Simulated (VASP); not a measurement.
# TlBi (Pm-3m) in VASP: single point with PBEsol

Aim: the single point of TlBi with PBEsol.

Program: VASP 6.6.1. These are calculated values, not measurements. Logs are shortened: lines on timing, memory, paths and dates and some standing lists are left out, and cuts for length are marked.

**1. The cell of the first run**

The structure is cubic, space group Pm-3m (No. 221). The conventional cell has a = 3.992 Å, b = 3.992 Å, c = 3.992 Å, α = 90.00°, β = 90.00°, γ = 90.00°. Tl (site symmetry m-3m) has 8 Bi at 3.46 Å and 6 Tl at 3.99 Å within 4.5 Å. Bi (site symmetry m-3m) has 8 Tl at 3.46 Å and 6 Bi at 3.99 Å within 4.5 Å.

**2. Single point, PBEsol**

Input file INCAR:

```
  PREC = Accurate
  ENCUT = 500
  EDIFF = 1E-6
  ISMEAR = 0
  SIGMA = 0.05
  LREAL = F
  LASPH = T
  NELM = 120
  ALGO = Normal
  ISIF = 2
  LWAVE = F
  LCHARG = F
  GGA = PS
  NBANDS = 21
  GGA_COMPAT = F
```

Input file KPOINTS:

```
Automatic mesh
0
Gamma
  10 10 10
```

Input file POSCAR:

```
TlBi
1.0
    3.9917090000      0.0000000000      0.0000000000
    0.0000000000      3.9917090000      0.0000000000
    0.0000000000      0.0000000000      3.9917090000
Tl Bi
1 1
Direct
    0.0000000000      0.0000000000      0.0000000000
    0.5000000000      0.5000000000      0.5000000000
```

Potentials or basis: VASP PAW PBE potentials, release 64 (Tl_d, Bi_d).

The run is started by

```
cat potpaw_PBE.64/Tl_d/POTCAR potpaw_PBE.64/Bi_d/POTCAR > POTCAR
mpirun -np 1 vasp_std > vasp.out
```

OUTCAR:

```text
PREC = Accurate
   ENCUT = 500
   EDIFF = 1E-6
   ISMEAR = 0
   LREAL = F
   LASPH = T
   NELM = 120
   ISIF = 2
   GGA = PS

 ion  position               nearest neighbor table
   1  0.000  0.000  0.000-   2 3.46   2 3.46   2 3.46   2 3.46   2 3.46   2 3.46   2 3.46   2 3.46

   2  0.500  0.500  0.500-   1 3.46   1 3.46   1 3.46   1 3.46   1 3.46   1 3.46   1 3.46   1 3.46

  LATTYP: Found a simple cubic cell.
 ALAT       =     3.9917090000

  Lattice vectors:

 A1 = (   3.9917090000,   0.0000000000,   0.0000000000)
 A2 = (   0.0000000000,   3.9917090000,   0.0000000000)
 A3 = (   0.0000000000,   0.0000000000,   3.9917090000)

Analysis of symmetry for initial positions (statically):
=====================================================================
 Subroutine PRICEL returns:
 Original cell was already a primitive cell.

 Routine SETGRP: Setting up the symmetry group for a
 simple cubic supercell.

 Subroutine GETGRP returns: Found 48 space group operations
 (whereof 48 operations were pure point group operations)
 out of a pool of 48 trial point group operations.

The static configuration has the point symmetry O_h .

Analysis of symmetry for dynamics (positions and initial velocities):
=====================================================================
 Subroutine PRICEL returns:
 Original cell was already a primitive cell.

 Routine SETGRP: Setting up the symmetry group for a
 simple cubic supercell.

 Subroutine GETGRP returns: Found 48 space group operations
 (whereof 48 operations were pure point group operations)
 out of a pool of 48 trial point group operations.

The dynamic configuration has the point symmetry O_h .

 Subroutine INISYM returns: Found 48 space group operations
 (whereof 48 operations are pure point group operations),
 and found     1 'primitive' translations

----------------------------------------------------------------------------------------

                                     Primitive cell

  volume of cell :      63.6029

  direct lattice vectors                    reciprocal lattice vectors
     3.991709000  0.000000000  0.000000000     0.250519264  0.000000000  0.000000000
     0.000000000  3.991709000  0.000000000     0.000000000  0.250519264  0.000000000
     0.000000000  0.000000000  3.991709000     0.000000000  0.000000000  0.250519264

  length of vectors
     3.991709000  3.991709000  3.991709000     0.250519264  0.250519264  0.250519264

  position of ions in fractional coordinates (direct lattice)
     0.000000000  0.000000000  0.000000000
     0.500000000  0.500000000  0.500000000

  ion indices of the primitive-cell ions
   primitive index   ion index
                 1           1
                 2           2

----------------------------------------------------------------------------------------

 KPOINTS: Automatic mesh

Automatic generation of k-mesh.
 Grid dimensions read from file:
 generate k-points for:   10   10   10

 Generating k-lattice:

  Cartesian coordinates                     Fractional coordinates (reciprocal lattice)
     0.025051926  0.000000000  0.000000000     0.100000000  0.000000000  0.000000000
     0.000000000  0.025051926  0.000000000     0.000000000  0.100000000  0.000000000
     0.000000000  0.000000000  0.025051926     0.000000000  0.000000000  0.100000000

  Length of vectors
     0.025051926  0.025051926  0.025051926

  Shift w.r.t. Gamma in fractional coordinates (k-lattice)
     0.000000000  0.000000000  0.000000000

 Subroutine IBZKPT returns following result:
 ===========================================

 Found     56 irreducible k-points:

 Following reciprocal coordinates:
            Coordinates               Weight
  0.000000  0.000000  0.000000      1.000000
  0.100000  0.000000  0.000000      6.000000
  0.200000  0.000000  0.000000      6.000000
  0.300000  0.000000  0.000000      6.000000
  0.400000  0.000000  0.000000      6.000000
  0.500000  0.000000  0.000000      3.000000
[... 16 lines left out ...]
  0.200000  0.100000  0.100000     24.000000
  0.300000  0.100000  0.100000     24.000000
 [... further k-points ...]
   k-points           NKPTS =     56   k-points in BZ     NKDIM =     56   number of bands    NBANDS=     21
   number of dos      NEDOS =    301   number of ions     NIONS =      2
   total plane-waves  NPLWV =  27000
   dimension x,y,z NGX =    30 NGY =   30 NGZ =   30
   dimension x,y,z NGXF=    60 NGYF=   60 NGZF=   60
   ions per type =               1   1
   NGX,Y,Z   is equivalent  to a cutoff of  12.49, 12.49, 12.49 a.u.
   NGXF,Y,Z  is equivalent  to a cutoff of  24.99, 24.99, 24.99 a.u.
 SYSTEM =  unknown system
   PREC   = accura    normal or accurate (medium, high low for compatibility)
   ISTART =      0    job   : 0-new  1-cont  2-samecut
   ICHARG =      2    charge: 1-file 2-atom 10-const
   ISPIN  =      1    spin polarized calculation?
   LNONCOLLINEAR =      F non collinear calculations
   LSORBIT =      F    spin-orbit coupling
   LASPH  =      T    aspherical Exc in radial PAW
   ENCUT  =  500.0 eV  36.75 Ry    6.06 a.u.   7.28  7.28  7.28*2*pi/ulx,y,z
   NELM   =    120;   NELMIN=  2; NELMDL= -5     # of ELM steps
   EDIFF  = 0.1E-05   stopping-criterion for ELM
   LREAL  =      F    real-space projection
   EDIFFG = 0.1E-04   stopping-criterion for IOM
   NSW    =      0    number of steps for IOM
   IBRION =     -1    ionic relax: 0-MD 1-quasi-New 2-CG
   NFREE  =      0    steps in history (QN), initial steepest desc. (CG)
   ISIF   =      2    stress and relaxation
   ISYM   =      2    0-nonsym 1-usesym 2-fastsym
   POTIM  = 0.5000    time-step for ionic-motion
   TEBEG  =    0.0;   TEEND  =   0.0 temperature during run
   PSTRESS=    0.0 pullay stress
   NELECT =      28.0000    total number of electrons
   NUPDOWN=      -1.0000    fix difference up-down
   EMIN   =  10.00;   EMAX   =-10.00  energy-range for DOS
   EFERMI =   0.00;   METHOD = LEGACY
   ISMEAR =     0;   SIGMA  =   0.05  broadening in eV -4-tet -1-fermi 0-gaus
   EFERMI_NEDOS =   21; number of points for ismear=-14 and -15
   IALGO  =     38    algorithm
   IMIX   =      4    mixing-type and parameters
     AMIX     =   0.40;   BMIX     =  1.00
     AMIX_MAG =   1.60;   BMIX_MAG =  1.00
  volume/ion in A,a.u.               =      31.80       214.61
  Fermi-wavevector in a.u.,A,eV,Ry     =   1.245380  2.353427 21.102254  1.550972
  Thomas-Fermi vector in A             =   2.379605
   LORBIT       =      0    0 simple, 1 ext, 2 COOP (PROOUT), +10 PAW based schemes
   GGA     = PS    functional components
   LHFCALC =     F    Hartree Fock is set to
   AEXX    =    0.0000 exact exchange contribution
   IVDW    =     0    specifies the selected vdW correction
   LEPSILON=     F    determine dielectric tensor
   LRPA    =     F    only Hartree local field effects (RPA)
 non-spin polarized calculation
 Gauss-broadening in eV      SIGMA  =   0.05
  energy-cutoff  :      500.00
  volume of cell :       63.60
 maximum number of plane-waves:      1640
 NGX is ok and might be reduce to    30
   NGX = 15   NGY = 15   NGZ = 15

 number of electron      28.0000023 magnetization

 Free energy of the ion-electron system (eV)
  ---------------------------------------------------
  ext. energy  EPLUGINS =         0.00000000
  ---------------------------------------------------
  free energy    TOTEN  =        -6.75091997 eV

  energy without entropy =       -6.74673253  energy(sigma->0) =       -6.74882625

 E-fermi :   6.2321     XC(G=0): -10.0974

 val. band max:        6.2258872025   @ k =   0.4000   0.2000   0.1000
 cond. band min:       6.2551794650   @ k =   0.5000   0.2000   0.2000
 fundamental gap:      0.0292922625
 Fermi energy:         6.2321270351

 k-point     1 :       0.0000    0.0000    0.0000
  band No.  band energies     occupation
      1     -16.4582      2.00000
      2     -16.4582      2.00000
      3     -16.4296      2.00000
      4     -16.4296      2.00000
      5     -16.4296      2.00000
      6      -5.7353      2.00000
[... 13 lines left out ...]
     20      13.9438      0.00000
     21      17.6227      0.00000

 k-point     2 :       0.1000    0.0000    0.0000
  band No.  band energies     occupation
      1     -16.4581      2.00000
      2     -16.4547      2.00000
      3     -16.4306      2.00000
      4     -16.4306      2.00000
      5     -16.4295      2.00000
      6      -5.6613      2.00000
[... 13 lines left out ...]
     20      13.6013      0.00000
     21      16.9646      0.00000

 k-point     3 :       0.2000    0.0000    0.0000
  band No.  band energies     occupation
      1     -16.4576      2.00000
      2     -16.4454      2.00000
      3     -16.4331      2.00000
      4     -16.4331      2.00000
      5     -16.4291      2.00000
      6      -5.4500      2.00000
[... 13 lines left out ...]
     20      13.2681      0.00000
     21      15.8639      0.00000

 k-point     4 :       0.3000    0.0000    0.0000
  band No.  band energies     occupation
      1     -16.4571      2.00000
      2     -16.4362      2.00000
      3     -16.4362      2.00000
      4     -16.4338      2.00000
      5     -16.4287      2.00000
      6      -5.1436      2.00000
[... 13 lines left out ...]
     20      14.8373      0.00000
     21      15.1687      0.00000

 k-point     5 :       0.4000    0.0000    0.0000
  band No.  band energies     occupation
      1     -16.4567      2.00000
      2     -16.4387      2.00000
      3     -16.4387      2.00000
      4     -16.4283      2.00000
      5     -16.4245      2.00000
      6      -4.9836      2.00000
[... 13 lines left out ...]
     20      14.0195      0.00000
     21      17.4058      0.00000
[... 382 lines left out ...]
     20      14.8101      0.00000
     21      15.3603      0.00000

 k-point    22 :       0.1000    0.1000    0.1000
  band No.  band energies     occupation
      1     -16.4527      2.00000
      2     -16.4527      2.00000
      3     -16.4315      2.00000
      4     -16.4315      2.00000
      5     -16.4313      2.00000
      6      -5.5291      2.00000
[... 13 lines left out ...]
     20      13.2562      0.00000
     21      16.8322      0.00000

 k-point    23 :       0.2000    0.1000    0.1000
  band No.  band energies     occupation
      1     -16.4523      2.00000
      2     -16.4433      2.00000
      3     -16.4341      2.00000
      4     -16.4341      2.00000
      5     -16.4311      2.00000
      6      -5.3632      2.00000
[... 13 lines left out ...]
     20      13.5732      0.00000
     21      16.4345      0.00000

 k-point    24 :       0.3000    0.1000    0.1000
  band No.  band energies     occupation
      1     -16.4518      2.00000
      2     -16.4375      2.00000
      3     -16.4372      2.00000
      4     -16.4318      2.00000
      5     -16.4308      2.00000
      6      -5.1883      2.00000
[... 13 lines left out ...]
     20      15.3181      0.00000
     21      15.7805      0.00000

 [... further k-points ...]

------------------------ aborting loop because EDIFF is reached ----------------------------------------

  FORCE on cell =-STRESS in cart. coord.  units (eV):
  Direction    XX          YY          ZZ          XY          YZ          ZX
  --------------------------------------------------------------------------------------
  -------------------------------------------------------------------------------------
  Total       -1.1313770     -1.1313770     -1.1313770     -0.0000000     -0.0000000      0.0000000
  in kB      -28.4997673    -28.4997673    -28.4997673     -0.0000000     -0.0000000      0.0000000
  external PRESSURE =     -28.4997673 kB  Pullay stress =       0.0000000 kB

 VOLUME and BASIS-vectors are now :
 -----------------------------------------------------------------------------
  energy-cutoff  :      500.00
  volume of cell :       63.60
      direct lattice vectors                 reciprocal lattice vectors
     3.991709000  0.000000000  0.000000000     0.250519264  0.000000000  0.000000000
     0.000000000  3.991709000  0.000000000     0.000000000  0.250519264  0.000000000
     0.000000000  0.000000000  3.991709000     0.000000000  0.000000000  0.250519264

 POSITION                                       TOTAL-FORCE (eV/Angst)
 -----------------------------------------------------------------------------------
      0.00000      0.00000      0.00000         0.000000      0.000000      0.000000
      1.99585      1.99585      1.99585         0.000000      0.000000      0.000000
 -----------------------------------------------------------------------------------
    total drift:                                0.000000      0.000000      0.000000

  FREE ENERGIE OF THE ION-ELECTRON SYSTEM (eV)
  ---------------------------------------------------
  free  energy   TOTEN  =        -6.7509199747 eV

  energy  without entropy=       -6.7467325341  energy(sigma->0) =       -6.74882625
```

It took 36 s on 1 thread of Intel Xeon 8481C, shared host; peak memory 0.21 GiB.

Results:

```yaml
Free_energy: -6.7509 eV
Pressure: -2.8 GPa
Band_gap_on_the_k_mesh: zero (bands 14 and 15 overlap by 3.15 eV)
```

Caveat: the PAW data sets were made with another functional, which shifts forces and pressure a little; spin-orbit coupling is left out, which moves the levels of the heavy elements.

The gap in the log of VASP goes by the Fermi energy; the results here count the filled bands.